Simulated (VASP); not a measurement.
## Pr3Hf under changes of volume

One of the cells (32.443 Å³/atom); the others are scaled copies at fixed shape and fractional positions:

```
Hf Pr
1.0
     5.06283    0.00000    0.00000
     0.00000    5.06283    0.00000
     0.00000    0.00000    5.06283
Hf Pr
1 3
Direct
  0.00000 0.00000 0.00000
  0.50000 0.50000 0.00000
  0.00000 0.50000 0.50000
  0.50000 0.00000 0.50000
```

The cell comes from a database or a generator and needn't be the stable form of this composition.

* Program: VASP 6.6.1
* Functional: PBE
* Potentials or basis: VASP PAW PBE potentials, release 64 (Hf_pv, Pr)
* Cutoff: 520 eV
* k mesh: 5 × 5 × 5
* Occupations: fermi-dirac, width 0.05 eV
* Spin: collinear spin, ferromagnetic start
* Starting moments: [0.0, 2.0, 2.0, 2.0] μB

```tsv
volume (Å³/atom)	energy over the lowest point (meV/atom)	pressure (GPa)	moment (μB per cell)
30.534	0.00	-1.8	7.14
31.171	8.00	-2.4	7.19
32.443	?	?	?
33.079	44.78	-3.9	7.32
33.715	92.73	-4.7	7.37
```

Q: What does the run at 32.443 Å³/atom give?

A: Energy over the lowest point 30.59 meV/atom; pressure -3.4 GPa; moment 7.28 μB per cell.

The energies don't lie on one smooth curve, so no fit is given. The run at 33.715 Å³/atom lies farthest off, from a change of basis, grid or state.

Energies are extrapolated to zero smearing.

Caveats: the magnetic or orbital state may not be the lowest; without U or exact exchange the f levels are misplaced, which can close gaps and shift moments and volumes.

Timing: 5 timed runs behind this (PBE equation of state; inputs of 4 atoms) took 5.3 to 7.8 min of wall time each (median 5.6 min), on one MPI rank of AMD EPYC 9R14 (Zen 4). Launch command: `mpirun -np 1 vasp_std > vasp.out`. The hosts were shared with other jobs, which can slow a run.
